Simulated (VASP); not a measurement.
# CaBr2: NMR shieldings

Aim: NMR shielding tensors and field gradients of CaBr2. The cell is of the rutile type, one of the forms listed for this formula. The start is a computed cell from the Materials Project.

Program: VASP 6.6.1. Level of theory: LDA; plane waves and PAW (Br, Ca_sv), in the first sound run; inputs show where later runs differ. Results are calculated unless marked as measured.

**1. The starting structure**

It takes space group P4_2/mnm (No. 136, tetragonal). Conventional cell: a = 6.808 Å, b = 6.808 Å, c = 4.380 Å, α = 90.00°, β = 90.00°, γ = 90.00°. Nearest to Br lie 3 Ca at 2.90 to 2.91 Å. Ca has 6 Br at 2.90 to 2.91 Å nearest. Farther neighbours and most contacts between anions are not listed.

Structure file:

```xyz
6
Lattice="6.8081 0.0000 0.0000 0.0000 6.8081 0.0000 0.0000 0.0000 4.3799" Properties=species:S:1:pos:R:3 pbc="T T T"
Br    1.3461    5.4620    2.1899
Br    2.0580    2.0580    0.0000
Br    4.7502    4.7502    0.0000
Br    5.4620    1.3461    2.1899
Ca    3.4041    3.4041    2.1899
Ca    0.0000    0.0000    0.0000
```

**2. Ground state**

Linear response needs an insulator, so the gap is checked first.

INCAR

```
SYSTEM = CaBr2
PREC = Accurate
ENCUT = 400
EDIFF = 1E-07
NELM = 100
ISMEAR = 0
SIGMA = 0.01
LREAL = .FALSE.
ALGO = Normal
GGA = CA
NBANDS = 30
LORBIT = 11
LWAVE = .FALSE.
LCHARG = .FALSE.
KPAR = 4
```

POSCAR

```
CaBr2
1.0
    6.8081247400      0.0000000000      0.0000000000
    0.0000000000      6.8081247400      0.0000000000
    0.0000000000      0.0000000000      4.3798669300
Br Ca
4 2
Direct
    0.1977190200      0.8022809800      0.5000000000
    0.3022809800      0.3022809800      0.0000000000
    0.6977190200      0.6977190200      0.0000000000
    0.8022809800      0.1977190200      0.5000000000
    0.5000000000      0.5000000000      0.5000000000
    0.0000000000      0.0000000000      0.0000000000
```

KPOINTS

```
Automatic mesh
0
Gamma
3 3 4
0 0 0
```

The projector-augmented-wave data sets are Br and Ca_sv (PBE family, release 64).

Command:

```
$ mpirun -np 4 vasp_std
```

Output:

```text
[banner, memory and clock lines left out]
running    4 mpi-ranks, on    1 nodes
 distrk:  each k-point on    1 cores,    4 groups
 distr:  one band on    1 cores,    1 groups

 POSCAR found type information on POSCAR BrCa
 POSCAR found :  2 types and       6 ions
|                                                                             |
|               ----> ADVICE to this user running VASP <----                  |
|                                                                             |
|     You enforced a specific xc type in the INCAR file but a different       |
|     [... a line on the potential file left out ...]
|     I HOPE YOU KNOW WHAT YOU ARE DOING!                                     |
|                                                                             |

 LDA part: xc-table for (Slater(with rela. corr.)+CA(PZ))
 , standard interpolation
 POSCAR, INCAR and KPOINTS ok, starting setup
 FFT: planning ... GRIDC
 FFT: planning ... GRID_SOFT
 FFT: planning ... GRID
 WAVECAR not read
 entering main loop
       N       E                     dE             d eps       ncg     rms          rms(c)
DAV:   1     0.373532234341E+03    0.37353E+03   -0.18698E+04   548   0.115E+03
DAV:   2     0.506169852575E+01   -0.36847E+03   -0.35912E+03   698   0.308E+02
DAV:   3    -0.242906363587E+02   -0.29352E+02   -0.29241E+02   780   0.806E+01
DAV:   4    -0.255197800108E+02   -0.12291E+01   -0.12260E+01   880   0.156E+01
DAV:   5    -0.255645119045E+02   -0.44732E-01   -0.44718E-01   788   0.205E+00    0.595E+00
DAV:   6    -0.253167159868E+02    0.24780E+00   -0.55838E-01   658   0.295E+00    0.346E+00
DAV:   7    -0.252817528826E+02    0.34963E-01   -0.30010E-01   738   0.247E+00    0.781E-01
DAV:   8    -0.252809314375E+02    0.82145E-03   -0.32869E-02   738   0.812E-01    0.132E-01
DAV:   9    -0.252813159580E+02   -0.38452E-03   -0.20446E-03   864   0.187E-01    0.720E-02
DAV:  10    -0.252814020568E+02   -0.86099E-04   -0.18033E-04   730   0.631E-02    0.131E-02
DAV:  11    -0.252814038029E+02   -0.17460E-05   -0.14367E-05   856   0.196E-02    0.723E-03
DAV:  12    -0.252814041224E+02   -0.31957E-06   -0.11351E-06   666   0.488E-03    0.262E-03
DAV:  13    -0.252814041790E+02   -0.56595E-07   -0.45609E-07   576   0.324E-03
   1 F= -.25281404E+02 E0= -.25281404E+02  d E =-.101996E-21
```

It took 23 s on 4 MPI ranks of AMD EPYC 7R43, shared host; peak memory 0.7 GiB.

Lines that name or quote the potential files are left out of all logs, and their timing lines are given in words.

OUTCAR, selected parts (step 2):

```text
ion  position               nearest neighbor table
   1  0.198  0.802  0.500-   6 2.90   6 2.90   5 2.91
   2  0.302  0.302  0.000-   5 2.90   5 2.90   6 2.91
   3  0.698  0.698  0.000-   5 2.90   5 2.90   6 2.91
   4  0.802  0.198  0.500-   6 2.90   6 2.90   5 2.91
   5  0.500  0.500  0.500-   2 2.90   3 2.90   2 2.90   3 2.90   1 2.91   4 2.91
   6  0.000  0.000  0.000-   1 2.90   4 2.90   1 2.90   4 2.90   3 2.91   2 2.91

  LATTYP: Found a simple tetragonal cell.
 ALAT       =     6.8081247400
 C/A-ratio  =     0.6433294185

 Subroutine GETGRP returns: Found 16 space group operations
 (whereof  8 operations were pure point group operations)

The static configuration has the point symmetry D_2h.
 The point group associated with its full space group is D_4h.

 Found      9 irreducible k-points:

   k-points           NKPTS =      9   k-points in BZ     NKDIM =      9   number of bands    NBANDS=     30

   dimension x,y,z NGX =    48 NGY =   48 NGZ =   30
   dimension x,y,z NGXF=    96 NGYF=   96 NGZF=   60

   ENCUT  =  400.0 eV  29.40 Ry    5.42 a.u.  11.10 11.10  7.14*2*pi/ulx,y,z

   NELECT =      48.0000    total number of electrons

 k-points in reciprocal lattice and weights: Automatic mesh
   0.00000000  0.00000000  0.00000000       0.028
   0.33333333  0.00000000  0.00000000       0.111
   0.33333333  0.33333333  0.00000000       0.111
   0.00000000  0.00000000  0.25000000       0.056
   0.33333333  0.00000000  0.25000000       0.222
   0.33333333  0.33333333  0.25000000       0.222
   0.00000000  0.00000000  0.50000000       0.028
   0.33333333  0.00000000  0.50000000       0.111
   0.33333333  0.33333333  0.50000000       0.111

 average (electrostatic) potential at core
       1 -64.3970       2 -64.3970       3 -64.3970       4 -64.3970       5 -48.4355
       6 -48.4355

 E-fermi :  -0.6640

 k-point     1 :       0.0000    0.0000    0.0000
  band No.  band energies     occupation
    ...
     20      -2.0219      2.00000
     21      -1.2438      2.00000
     22      -0.9986      2.00000
     23      -0.9986      2.00000
     24      -0.7287      2.00000
     25       3.4317      0.00000
     26       3.4670      0.00000
     27       3.9369      0.00000
     28       4.3870      0.00000
     29       4.4199      0.00000
    ...

 k-point     2 :       0.3333    0.0000    0.0000
  band No.  band energies     occupation
    ...
     20      -1.7838      2.00000
     21      -1.6559      2.00000
     22      -1.4291      2.00000
     23      -1.1100      2.00000
     24      -0.9456      2.00000
     25       3.7319      0.00000
     26       3.8903      0.00000
     27       4.3601      0.00000
     28       4.5701      0.00000
     29       4.6237      0.00000
    ...

 k-point     3 :       0.3333    0.3333    0.0000
  band No.  band energies     occupation
    ...
     20      -1.7282      2.00000
     21      -1.6231      2.00000
     22      -1.5394      2.00000
     23      -1.3269      2.00000
     24      -1.1198      2.00000
     25       3.7290      0.00000
     26       3.9119      0.00000
     27       4.4451      0.00000
     28       4.4618      0.00000
     29       4.6111      0.00000
    ...

  Total       -2.8505604     -2.8505604     -3.2783563      0.0000000      0.0000000      0.0000000
  in kB      -22.4970151    -22.4970151    -25.8732394      0.0000000      0.0000000      0.0000000
  external PRESSURE =     -23.6224232 kB  Pullay stress =       0.0000000 kB

  energy-cutoff  :      400.00
  volume of cell :      203.01
      direct lattice vectors                 reciprocal lattice vectors
     6.808124740  0.000000000  0.000000000     0.146883325  0.000000000  0.000000000
     0.000000000  6.808124740  0.000000000     0.000000000  0.146883325  0.000000000
     0.000000000  0.000000000  4.379866930     0.000000000  0.000000000  0.228317439

 POSITION                                       TOTAL-FORCE (eV/Angst)
 -----------------------------------------------------------------------------------
      1.34610      5.46203      2.18993        -0.051673      0.051673      0.000000
      2.05797      2.05797      0.00000         0.051673      0.051673      0.000000
      4.75016      4.75016      0.00000        -0.051673     -0.051673     -0.000000
      5.46203      1.34610      2.18993         0.051673     -0.051673     -0.000000
      3.40406      3.40406      2.18993         0.000000      0.000000      0.000000
      0.00000      0.00000      0.00000         0.000000      0.000000      0.000000
 -----------------------------------------------------------------------------------
    total drift:                                0.000000     -0.000000      0.000000

  FREE ENERGIE OF THE ION-ELECTRON SYSTEM (eV)
  ---------------------------------------------------
  free  energy   TOTEN  =       -25.2814041790 eV

  energy  without entropy=      -25.2814041790  energy(sigma->0) =      -25.28140418

 total charge
# of ion       s       p       d       tot
------------------------------------------
    1        1.593   3.267   0.004   4.864
    2        1.593   3.267   0.004   4.864
    3        1.593   3.267   0.004   4.864
    4        1.593   3.267   0.004   4.864
    5        2.027   5.840   0.216   8.083
    6        2.027   5.840   0.216   8.083
--------------------------------------------------
tot         10.427  24.747   0.447  35.620

[... 3 further parts left out ...]
```

The gap is read on the k-mesh alone, so it is an upper bound where the band edges lie off the mesh. The PAW data sets were made with PBE, though LDA sets exist; this is a small mismatch.

A gap read on the k-mesh alone can miss the band edges.

This step gave:

* free energy (TOTEN): -25.28 eV
* Fermi energy: -0.664 eV
* pressure: -2.362 GPa
* gap on the k-mesh: 4.160 eV
* least direct gap on the k-mesh: 4.160 eV

The cell has a gap of 4.16 eV on this mesh and a pressure of -2.4 GPa, which holds the misfit of the given cell and coordinates with this functional, and any error of cutoff, mesh and data sets. Spin-orbit coupling is left out, which can shift or reorder these edges. Forces of up to 0.073 eV/Å remain in these settings, with PBE data sets under LDA.

[end of part 1 of 3]

[Lines on the potential files, build, host, timing and source positions are cut from VASP's logs without a mark.]

[Logs are printed without paths, hosts, clocks, repeated set-up lines and the standing remarks that a program may print on its own settings, such as how far it seeks lower states.]

[Hosts, paths, dates, database ids (printed as entryN), source tags and the programs' standing remarks are cut or masked in the printed files.]
